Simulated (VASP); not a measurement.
# TePd (P6_3/mmc) in VASP: a series of runs, part 3 of 3

VASP 6.6.1. Earlier steps stand in the parts before.

## (6) Single point, PBEsol

Contents of INCAR:

```
SYSTEM = TePd
  PREC = Accurate
  ENCUT = 520
  EDIFF = 1E-7
  ISMEAR = 0
  SIGMA = 0.15
  LREAL = .False.
  LASPH = .True.
  NELM = 80
  ALGO = Normal
  ISIF = 2
  LWAVE = .False.
  LCHARG = .False.
  GGA = PS
  NBANDS = 24
```

Contents of KPOINTS:

```
regular mesh
0
Gamma
  12 12 10
  0 0 0
```

Contents of POSCAR:

```
TePd
1.0
    4.0222592410      0.0000000000      0.0000000000
   -2.0111296205      3.4833786833      0.0000000000
    0.0000000000      0.0000000000      6.0439893267
Te Pd
2 2
Direct
    0.3333333333      0.6666666667      0.2500000000
    0.6666666667      0.3333333333      0.7500000000
    0.0000000000      0.0000000000      0.0000000000
    0.0000000000      0.0000000000      0.5000000000
```

Potentials or basis: VASP PAW PBE potentials, release 64 (Te, Pd).

On the command line:

```
cat potpaw_PBE.64/Te/POTCAR potpaw_PBE.64/Pd/POTCAR > POTCAR
mpirun -np 1 vasp_std > vasp.out
```

OUTCAR:

```text
SYSTEM = TePd
   PREC = Accurate
   ENCUT = 520
   EDIFF = 1E-7
   ISMEAR = 0
   LREAL = .False.
   LASPH = .True.
   NELM = 80
   ISIF = 2
   GGA = PS

 ion  position               nearest neighbor table
   1  0.333  0.667  0.250-   3 2.77   4 2.77   3 2.77   4 2.77   3 2.77   4 2.77
   2  0.667  0.333  0.750-   3 2.77   4 2.77   3 2.77   4 2.77   3 2.77   4 2.77
   3  0.000  0.000  0.000-   1 2.77   2 2.77   1 2.77   2 2.77   2 2.77   1 2.77   4 3.02   4 3.02

   4  0.000  0.000  0.500-   1 2.77   2 2.77   1 2.77   2 2.77   2 2.77   1 2.77   3 3.02   3 3.02

  LATTYP: Found a hexagonal cell.
 ALAT       =     4.0222592410
 C/A-ratio  =     1.5026354505

  Lattice vectors:

 A1 = (   4.0222592410,   0.0000000000,   0.0000000000)
 A2 = (  -2.0111296205,   3.4833786833,   0.0000000000)
 A3 = (   0.0000000000,   0.0000000000,   6.0439893267)

Analysis of symmetry for initial positions (statically):
=====================================================================
 Subroutine PRICEL returns:
 Original cell was already a primitive cell.

 Routine SETGRP: Setting up the symmetry group for a
 hexagonal supercell.

 Subroutine GETGRP returns: Found 24 space group operations
[... 167 lines left out ...]
  ---------------------------------------------------
  free energy    TOTEN  =       -20.38157381 eV

  energy without entropy =      -20.36001549  energy(sigma->0) =      -20.37079465

 E-fermi :   9.1113     XC(G=0): -11.2857

 val. band max:        9.1076451628   @ k =   0.2500   0.0000   0.4000
 cond. band min:       9.1140212314   @ k =   0.0833  -0.0000   0.1000
 fundamental gap:      0.0063760686
 Fermi energy:         9.1112696193

 k-point     1 :       0.0000    0.0000    0.0000
  band No.  band energies     occupation
      1      -4.4103      2.00000
      2      -2.3782      2.00000
      3       2.3310      2.00000
      4       3.8466      2.00000
      5       3.8466      2.00000
      6       4.8034      2.00000
[... 637 lines left out ...]
     23      16.8000      0.00000
     24      17.2237      0.00000

 [... further k-points ...]
[... 5 lines left out ...]
  --------------------------------------------------------------------------------------
  -------------------------------------------------------------------------------------
  Total        1.0191713      1.0191713     -2.4597269     -0.0000000      0.0000000      0.0000000
  in kB       19.2824995     19.2824995    -46.5374991     -0.0000000      0.0000000      0.0000000
  external PRESSURE =      -2.6575001 kB  Pullay stress =       0.0000000 kB

 VOLUME and BASIS-vectors are now :
 -----------------------------------------------------------------------------
  energy-cutoff  :      520.00
  volume of cell :       84.68
      direct lattice vectors                 reciprocal lattice vectors
     4.022259241  0.000000000  0.000000000     0.248616496  0.143538801  0.000000000
    -2.011129621  3.483378683  0.000000000     0.000000000  0.287077602  0.000000000
     0.000000000  0.000000000  6.043989327     0.000000000  0.000000000  0.165453634

 POSITION                                       TOTAL-FORCE (eV/Angst)
 -----------------------------------------------------------------------------------
     -0.00000      2.32225      1.51100         0.000000      0.000000      0.000000
      2.01113      1.16113      4.53299        -0.000000     -0.000000      0.000000
      0.00000      0.00000      0.00000        -0.000000      0.000000      0.000000
      0.00000      0.00000      3.02199        -0.000000      0.000000      0.000000
 -----------------------------------------------------------------------------------
    total drift:                               -0.000000      0.000000     -0.000000

  FREE ENERGIE OF THE ION-ELECTRON SYSTEM (eV)
  ---------------------------------------------------
  free  energy   TOTEN  =       -20.3815738113 eV

  energy  without entropy=      -20.3600154900  energy(sigma->0) =      -20.37079465
```

OSZICAR:

```text
N       E                     dE             d eps       ncg     rms          rms(c)
DAV:   1     0.168625030603E+03    0.16863E+03   -0.13848E+04  5480   0.118E+03
DAV:   2    -0.139301252387E+02   -0.18256E+03   -0.17017E+03  6400   0.242E+02
DAV:   3    -0.205805860517E+02   -0.66505E+01   -0.65498E+01  6872   0.466E+01
DAV:   4    -0.206714898367E+02   -0.90904E-01   -0.90868E-01  6400   0.571E+00
DAV:   5    -0.206735856138E+02   -0.20958E-02   -0.20957E-02  7008   0.838E-01    0.156E+01
DAV:   6    -0.204592794571E+02    0.21431E+00   -0.78099E-01  5888   0.812E+00    0.935E+00
DAV:   7    -0.204253654945E+02    0.33914E-01   -0.28677E-01  5736   0.545E+00    0.286E+00
DAV:   8    -0.203817687906E+02    0.43597E-01   -0.13924E-01  5824   0.360E+00    0.911E-01
DAV:   9    -0.203820631651E+02   -0.29437E-03   -0.49724E-03  6560   0.396E-01    0.641E-01
DAV:  10    -0.203817537386E+02    0.30943E-03   -0.27421E-03  5840   0.376E-01    0.179E-01
DAV:  11    -0.203815955288E+02    0.15821E-03   -0.21420E-04  6576   0.148E-01    0.127E-01
DAV:  12    -0.203815777454E+02    0.17783E-04   -0.54931E-05  6200   0.484E-02    0.411E-02
DAV:  13    -0.203815744227E+02    0.33228E-05   -0.56000E-06  6784   0.182E-02    0.900E-03
DAV:  14    -0.203815739407E+02    0.48195E-06   -0.83187E-07  6200   0.744E-03    0.427E-03
DAV:  15    -0.203815738148E+02    0.12591E-06   -0.27152E-07  4760   0.435E-03    0.238E-03
DAV:  16    -0.203815738113E+02    0.35006E-08   -0.12735E-08  3128   0.799E-04
   1 F= -.20381574E+02 E0= -.20370795E+02  d E =-.215583E-01
```

Run time: 5.6 min. Hardware: 1 thread of Intel Xeon 8259CL, shared host; peak memory 0.35 GiB.

Results:

* Free energy: -20.3816 eV
* Pressure: -0.3 GPa
* Band gap on the k mesh: zero (bands 16 and 17 overlap by 1.36 eV)

Levels at points of the mesh, in eV from the Fermi level:
| k point | band 13 | band 14 | band 15 | band 16 | band 17 | band 18 | band 19 | band 20 |
| --- | --- | --- | --- | --- | --- | --- | --- | --- |
| (0.00, 0.00, 0.00) | -0.89 | -0.85 | -0.85 | 0.05 | 2.00 | 2.00 | 2.75 | 3.49 |
| (0.50, 0.00, 0.00) | -2.75 | -2.44 | -2.23 | -1.40 | 0.53 | 2.22 | 3.76 | 4.10 |
| (0.00, 0.00, 0.50) | -1.97 | -1.97 | 0.93 | 0.93 | 0.93 | 0.93 | 4.48 | 4.48 |
| (0.50, 0.00, 0.50) | -2.55 | -2.55 | -0.36 | -0.36 | 0.49 | 0.49 | 2.88 | 2.88 |

Caveat: the stress differs along the axes, from -5 to 2 GPa; the PAW data sets were made with another functional, which shifts forces and pressure a little; spin-orbit coupling is left out, which moves the levels of the heavy elements.

## (7) Overview

```csv
cell,gap on the mesh (eV),pressure (GPa)
"a = 3.804, b = 3.804, c = 6.756 Å, angles 90.0, 90.0, 120.0°, 4 atoms",none,0.3
"a = 4.383, b = 4.383, c = 5.089 Å, angles 90.0, 90.0, 120.0°, 4 atoms",none,0.6
"a = 3.907, b = 3.907, c = 6.405 Å, angles 90.0, 90.0, 120.0°, 4 atoms",none,0.2
"a = 4.269, b = 4.269, c = 5.365 Å, angles 90.0, 90.0, 120.0°, 4 atoms",none,-0.7
"a = 4.022, b = 4.022, c = 6.044 Å, angles 90.0, 90.0, 120.0°, 4 atoms",none,-0.3
```

Alike in all rows: task single point; level PBEsol; potentials or basis VASP PAW PBE potentials, release 64 (Te, Pd); no spin polarisation; k mesh 12 × 12 × 10; cutoff (eV) 520; smearing gaussian 0.15 eV.

Caveats: the PAW data sets were made with another functional, which shifts forces and pressure a little; spin-orbit coupling is left out, which moves the levels of the heavy elements; the stress differs along the axes, from -5 to 3 GPa (at least some runs); the stress differs along the axes, from -5 to 13 GPa (at least some runs); the stress differs along the axes, from -3 to 4 GPa (at least some runs); the stress differs along the axes, from -5 to 2 GPa (at least some runs).

Total energies depend on the potentials used, so only differences within one code and one set of settings carry meaning.

The gap in the log of VASP goes by the Fermi energy; the results here count the filled bands.